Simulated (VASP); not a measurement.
# A few sheets of TaSeS: what the settings do to the work function, part 2 of 5

How far does the level below the vacuum of a few sheets of TaSeS depend on the numerical settings, and how far on the functional?

VASP 6.6.1, plane waves and PAW; the level of theory is named at each step.

So far, highest filled level below the vacuum (eV): step 2 (the base run) 5.19.

### 3. Another mesh, mesh points along a 3, k-mesh 3×3×1

Level of this step: PBEsol; plane waves and PAW (S, Ta, Se) (VASP).

The mesh decides how well the Fermi level or the band edge is found.

File INCAR:

```
SYSTEM = TaSeS
PREC = Normal
ENCUT = 350
EDIFF = 1E-06
NELM = 120
ISMEAR = 0
SIGMA = 0.05
LREAL = .FALSE.
ALGO = Normal
GGA = PS
NBANDS = 23
LORBIT = 11
LWAVE = .FALSE.
LCHARG = .FALSE.
NCORE = 4
IDIPOL = 3
LDIPOL = .TRUE.
DIPOL = 0.5 0.5 0.501
LVHAR = .TRUE.
LVACPOTAV = .TRUE.
```

File POSCAR:

```
TaSeS
1.0
    3.4333277680      0.0000000000      0.0000000000
   -1.7166638840      2.9733490670      0.0000000000
    0.0000000000      0.0000000000     24.6100817206
S Ta Se
2 2 2
Direct
    0.3333333330      0.6666666670      0.6952468470
    0.3333333330      0.6666666670      0.4351928550
    0.0000000000      0.0000000000      0.6341606840
    0.0000000000      0.0000000000      0.3741066920
    0.6666666670      0.3333333330      0.5648071450
    0.6666666670      0.3333333330      0.3047531530
```

File KPOINTS:

```
Automatic mesh
0
Gamma
3 3 1
0 0 0
```

Potentials, in the order of the species: S, Ta and Se (PBE family, release 64).

Run with:

```
$ mpirun -np 4 vasp_std
```

Log:

```text
[banner, memory and clock lines left out]
running    4 mpi-ranks, on    1 nodes
 distrk:  each k-point on    4 cores,    1 groups
 distr:  one band on    4 cores,    1 groups

 POSCAR found type information on POSCAR S TaSe
 POSCAR found :  3 types and       6 ions
 [... a notice as in an earlier step ...]

 LDA part: xc-table for (Slater+PW92), standard interpolation
 POSCAR, INCAR and KPOINTS ok, starting setup
 FFT: planning ... GRIDC
 FFT: planning ... GRID_SOFT
 FFT: planning ... GRID
 WAVECAR not read
 entering main loop
       N       E                     dE             d eps       ncg     rms          rms(c)
DAV:   1     0.181568096186E+03    0.18157E+03   -0.10569E+04   138   0.860E+02
DAV:   2    -0.267683159931E+02   -0.20834E+03   -0.20075E+03   220   0.187E+02
DAV:   3    -0.493411297705E+02   -0.22573E+02   -0.22246E+02   180   0.696E+01
DAV:   4    -0.499517142601E+02   -0.61058E+00   -0.60917E+00   181   0.133E+01
DAV:   5    -0.499753512906E+02   -0.23637E-01   -0.23632E-01   212   0.243E+00    0.237E+01
DAV:   6    -0.475540395738E+02    0.24213E+01   -0.10508E+01   159   0.128E+01    0.124E+01
DAV:   7    -0.472658875144E+02    0.28815E+00   -0.35391E+00   204   0.924E+00    0.429E+00
DAV:   8    -0.494156607545E+02   -0.21498E+01   -0.20059E+01   221   0.125E+01    0.478E+00
DAV:   9    -0.471361198563E+02    0.22795E+01   -0.16723E+00   212   0.761E+00    0.133E+00
DAV:  10    -0.470702539445E+02    0.65866E-01   -0.26316E-01   174   0.261E+00    0.670E-01
DAV:  11    -0.470703132506E+02   -0.59306E-04   -0.64870E-02   180   0.106E+00    0.465E-01
DAV:  12    -0.470712938095E+02   -0.98056E-03   -0.70742E-02   212   0.618E-01    0.422E-01
DAV:  13    -0.470718930222E+02   -0.59921E-03   -0.14582E-01   229   0.833E-01    0.299E-01
DAV:  14    -0.470678210087E+02    0.40720E-02   -0.10070E-02   220   0.363E-01    0.133E-01
DAV:  15    -0.470712563539E+02   -0.34353E-02   -0.59034E-02   244   0.482E-01    0.393E-01
DAV:  16    -0.470675523778E+02    0.37040E-02   -0.17469E-02   205   0.322E-01    0.115E-01
DAV:  17    -0.470674834191E+02    0.68959E-04   -0.65054E-04   180   0.103E-01    0.772E-02
DAV:  18    -0.470674718532E+02    0.11566E-04   -0.12212E-04   197   0.372E-02    0.494E-02
DAV:  19    -0.470674770840E+02   -0.52309E-05   -0.11274E-04   196   0.291E-02    0.258E-02
DAV:  20    -0.470675143602E+02   -0.37276E-04   -0.92833E-05   181   0.239E-02    0.735E-03
DAV:  21    -0.470675729578E+02   -0.58598E-04   -0.15691E-04   188   0.284E-02    0.248E-02
DAV:  22    -0.470675780853E+02   -0.51275E-05   -0.91840E-05   180   0.237E-02    0.685E-03
DAV:  23    -0.470675930681E+02   -0.14983E-04   -0.10184E-05   172   0.896E-03    0.343E-03
DAV:  24    -0.470676014070E+02   -0.83389E-05   -0.12169E-06   133   0.370E-03    0.286E-03
DAV:  25    -0.470676246080E+02   -0.23201E-04   -0.33322E-06   140   0.488E-03    0.544E-03
DAV:  26    -0.470676392810E+02   -0.14673E-04   -0.31786E-06   133   0.428E-03    0.247E-03
DAV:  27    -0.470676461442E+02   -0.68632E-05   -0.62571E-07   140   0.237E-03    0.977E-04
DAV:  28    -0.470676502929E+02   -0.41487E-05   -0.17139E-07   132   0.164E-03    0.677E-04
DAV:  29    -0.470676511457E+02   -0.85280E-06   -0.86178E-08   132   0.882E-04
 [... a notice as in an earlier step ...]

   1 F= -.47067651E+02 E0= -.47063693E+02  d E =-.791718E-02
```

Wall time 5.4 s (4 MPI ranks of Intel Xeon Platinum 8259CL at 2.50GHz (Skylake/Cascade Lake), shared host); peak memory 0.47 GiB.

From OUTCAR (step 3):

```text
The static configuration has the point symmetry C_3v.

 Found      3 irreducible k-points:

   k-points           NKPTS =      3   k-points in BZ     NKDIM =      3   number of bands    NBANDS=     23

   NELECT =      34.0000    total number of electrons

 dipolmoment           0.000000      0.000000      0.033150 electrons x Angstroem

 E-fermi :  -0.3840

 k-point     1 :       0.0000    0.0000    0.0000
  band No.  band energies     occupation
    ...
     10      -3.4670      2.00000
     11      -3.0361      2.00000
     12      -2.1153      2.00000
     13      -0.3793      0.89352
     14      -0.3793      0.89339
     15      -0.3269      0.10656
     16      -0.3269      0.10652
     17       0.1492      0.00000
     18       0.1492      0.00000
     19       0.1560      0.00000
    ...

 k-point     2 :       0.3333    0.0000    0.0000
  band No.  band energies     occupation
    ...
     14      -2.3304      2.00000
     15      -1.7678      2.00000
     16      -1.6911      2.00000
     17      -0.8936      2.00000
     18      -0.7439      2.00000
     19       1.7607      0.00000
     20       1.8906      0.00000
     21       1.9420      0.00000
     22       2.0871      0.00000
     23       3.8150      0.00000

  Total       -5.5260900     -5.5260900     -1.9153747     -0.0000000     -0.0000000      0.0000000
  in kB      -35.2414943    -35.2414943    -12.2149056     -0.0000000     -0.0000000      0.0000000
  external PRESSURE =     -27.5659647 kB  Pullay stress =       0.0000000 kB

 POSITION                                       TOTAL-FORCE (eV/Angst)
 -----------------------------------------------------------------------------------
     -0.00000      1.98223     17.11008        -0.000000      0.000000     -0.300347
     -0.00000      1.98223     10.71013        -0.000000     -0.000000     -0.309555
      0.00000      0.00000     15.60675         0.000000     -0.000000      0.075396
      0.00000      0.00000      9.20680         0.000000     -0.000000      0.020137
      1.71666      0.99112     13.89995         0.000000      0.000000      0.219564
      1.71666      0.99112      7.50000         0.000000     -0.000000      0.294805
 -----------------------------------------------------------------------------------
    total drift:                               -0.000007     -0.000028     -0.000161

  FREE ENERGIE OF THE ION-ELECTRON SYSTEM (eV)
  ---------------------------------------------------
  free  energy   TOTEN  =       -47.0676511457 eV

  energy  without entropy=      -47.0597339689  energy(sigma->0) =      -47.06369256

 vacuum level on the upper side and lower side of the slab         5.226         4.639

 total charge
# of ion       s       p       d       tot
------------------------------------------
    1        1.348   2.331   0.000   3.679
    2        1.346   2.337   0.000   3.682
    3        0.551   0.745   3.245   4.541
    4        0.549   0.745   3.242   4.536
    5        1.478   2.315   0.053   3.847
    6        1.474   2.332   0.052   3.858
--------------------------------------------------
tot          6.746  10.805   6.593  24.143

[... 6 parts as in an earlier step ...]

[... 3 further parts left out ...]
```

Numbers from this step:

```
free energy (TOTEN)                        : -47.07 eV
energy at zero smearing                    : -47.06 eV
Fermi energy                               : -0.384 eV
dipole moment                              : 0, 0, 0.03315 e·Å
vacuum levels                              : 5.226, 4.639 eV
work functions of the upper and lower face : 5.61, 5.023 eV
highest filled level below the vacuum      : 5.61 eV
```

Force by atom:

| atom | x (eV/Å) | y (eV/Å) | z (eV/Å) | size |
| --- | --- | --- | --- | --- |
| S1 | 0.000 | 0.000 | -0.300 | 0.300 |
| S2 | 0.000 | 0.000 | -0.310 | 0.310 |
| Ta3 | 0.000 | 0.000 | 0.075 | 0.075 |
| Ta4 | 0.000 | 0.000 | 0.020 | 0.020 |
| Se5 | 0.000 | 0.000 | 0.220 | 0.220 |
| Se6 | 0.000 | 0.000 | 0.295 | 0.295 |

Against the base run its depth below the vacuum changes by +0.42 eV and the energy by +14.4 meV an atom.

### 4. Another mesh, mesh points along a 6, k-mesh 6×6×1

Changes to INCAR since step 3:

```diff
@@ -14,3 +14,3 @@
 LCHARG = .FALSE.
-NCORE = 4
+KPAR = 4
 IDIPOL = 3
```

POSCAR is that of step 3.

File KPOINTS:

```
Automatic mesh
0
Gamma
6 6 1
0 0 0
```

Run with:

```
$ mpirun -np 4 vasp_std
```

Log:

```text
[banner, memory and clock lines left out]
running    4 mpi-ranks, on    1 nodes
[...]
[... a notice as in an earlier step ...]

 LDA part: xc-table for (Slater+PW92), standard interpolation
 POSCAR, INCAR and KPOINTS ok, starting setup
[...]
entering main loop
       N       E                     dE             d eps       ncg     rms          rms(c)
DAV:   1     0.177345379807E+03    0.17735E+03   -0.10424E+04   322   0.851E+02
DAV:   2    -0.289217453454E+02   -0.20627E+03   -0.20098E+03   516   0.190E+02
DAV:   3    -0.494354347090E+02   -0.20514E+02   -0.19969E+02   420   0.675E+01
DAV:   4    -0.499418214388E+02   -0.50639E+00   -0.50488E+00   436   0.124E+01
[...]
DAV:  25    -0.470824506751E+02   -0.12492E-04   -0.64403E-07   317   0.258E-03    0.119E-03
DAV:  26    -0.470824566480E+02   -0.59729E-05   -0.34108E-07   303   0.177E-03    0.874E-04
DAV:  27    -0.470824574448E+02   -0.79672E-06   -0.28851E-08   287   0.765E-04
 [... a notice as in an earlier step ...]

   1 F= -.47082457E+02 E0= -.47077574E+02  d E =-.976783E-02
```

Run time: 10 s. Hardware: 4 MPI ranks; peak memory 0.74 GiB.

From OUTCAR (step 4):

```text
  Total       -3.4643559     -3.4643559     -3.8459051      0.0000000     -0.0000000      0.0000000
  in kB      -22.0932123    -22.0932123    -24.5264635      0.0000000     -0.0000000      0.0000000
  external PRESSURE =     -22.9042960 kB  Pullay stress =       0.0000000 kB

 POSITION                                       TOTAL-FORCE (eV/Angst)
 -----------------------------------------------------------------------------------
     -0.00000      1.98223     17.11008         0.000000     -0.000000     -0.506942
     -0.00000      1.98223     10.71013        -0.000000      0.000000     -0.413733
      0.00000      0.00000     15.60675        -0.000000      0.000000     -0.089214
      0.00000      0.00000      9.20680        -0.000000      0.000000     -0.094968
      1.71666      0.99112     13.89995         0.000000     -0.000000      0.519846
      1.71666      0.99112      7.50000         0.000000      0.000000      0.585011
 -----------------------------------------------------------------------------------
    total drift:                               -0.000007     -0.000029     -0.000078

  FREE ENERGIE OF THE ION-ELECTRON SYSTEM (eV)
  ---------------------------------------------------
  free  energy   TOTEN  =       -47.0824574448 eV

  energy  without entropy=      -47.0726896181  energy(sigma->0) =      -47.07757353

[... 1 part as in an earlier step ...]

[... 2 further parts left out ...]
[key lines of the parts left out:]
E-fermi :   0.0492
```

Against the base run its depth below the vacuum changes by -0.12 eV and the energy by +12.1 meV an atom.

### 5. Another mesh, mesh points along a 12, k-mesh 12×12×1

INCAR is that of step 4.

POSCAR is that of step 4.

File KPOINTS:

```
Automatic mesh
0
Gamma
12 12 1
0 0 0
```

Run with:

```
$ mpirun -np 4 vasp_std
```

Log:

```text
[... set-up lines as in an earlier step ...]
 entering main loop
       N       E                     dE             d eps       ncg     rms          rms(c)
DAV:   1     0.183059843254E+03    0.18306E+03   -0.10415E+04   874   0.852E+02
DAV:   2    -0.275538468382E+02   -0.21061E+03   -0.20374E+03  1268   0.188E+02
DAV:   3    -0.494095217052E+02   -0.21856E+02   -0.21497E+02  1126   0.695E+01
DAV:   4    -0.500380942093E+02   -0.62857E+00   -0.62384E+00  1183   0.135E+01
[...]
DAV:  25    -0.471676087780E+02   -0.28819E-05   -0.12116E-07   836   0.104E-03    0.301E-04
DAV:  26    -0.471676100614E+02   -0.12834E-05   -0.70887E-08   829   0.736E-04    0.188E-04
DAV:  27    -0.471676105270E+02   -0.46558E-06   -0.33414E-08   822   0.504E-04
 [... a notice as in an earlier step ...]

   1 F= -.47167611E+02 E0= -.47166046E+02  d E =-.312972E-02
```

It took 17 s on 4 MPI ranks; peak memory 0.84 GiB; 64 s of CPU time.

Parts of OUTCAR (step 5):

```text
  Total       -3.8943440     -3.8943440     -3.5903160      0.0000000      0.0000000      0.0000000
  in kB      -24.8353725    -24.8353725    -22.8964966      0.0000000      0.0000000      0.0000000
  external PRESSURE =     -24.1890805 kB  Pullay stress =       0.0000000 kB

 POSITION                                       TOTAL-FORCE (eV/Angst)
 -----------------------------------------------------------------------------------
     -0.00000      1.98223     17.11008         0.000000      0.000000     -0.505761
     -0.00000      1.98223     10.71013         0.000000     -0.000000     -0.459105
      0.00000      0.00000     15.60675        -0.000000      0.000000     -0.037744
      0.00000      0.00000      9.20680         0.000000      0.000000      0.001470
      1.71666      0.99112     13.89995        -0.000000      0.000000      0.489767
      1.71666      0.99112      7.50000        -0.000000      0.000000      0.511373
 -----------------------------------------------------------------------------------
    total drift:                               -0.000007     -0.000029     -0.000086

  FREE ENERGIE OF THE ION-ELECTRON SYSTEM (eV)
  ---------------------------------------------------
  free  energy   TOTEN  =       -47.1676105270 eV

  energy  without entropy=      -47.1644808077  energy(sigma->0) =      -47.16604567

[... 1 part as in an earlier step ...]

[... 2 further parts left out ...]
[key lines of the parts left out:]
E-fermi :   0.0039
```

Against the base run its depth below the vacuum changes by -0.08 eV and the energy by -2.7 meV an atom.

### 6. The series together

Times are for 4 MPI ranks of Intel Xeon Platinum 8259CL at 2.50GHz (Skylake/Cascade Lake), shared host. Results by setting:

| no. | mesh points along a | highest filled level below the vacuum (eV) | energy at zero smearing (eV) | time | memory (GiB) |
| --- | --- | --- | --- | --- | --- |
| 1 | 3 | 5.61 | -47.06 | 5.4 s | 0.47 |
| 2 | 6 | 5.066 | -47.08 | 10 s | 0.74 |
| 3 | 12 | 5.109 | -47.17 | 17 s | 0.84 |

(Part 2 of 5 ends here.)

[Lines on the potential files, build, host, timing and source positions are cut from VASP's logs without a mark.]

[Logs are printed without paths, hosts, clocks, repeated set-up lines and the standing remarks that a program may print on its own settings, such as how far it seeks lower states.]

[Hosts, paths, dates, database ids (printed as entryN), source tags and the programs' standing remarks are cut or masked in the printed files.]

[Runs that stopped without an error message from VASP are left out.]

[In band tables of VASP the shares of atoms and orbitals are scaled to a sum of 1 inside the atoms' spheres.]
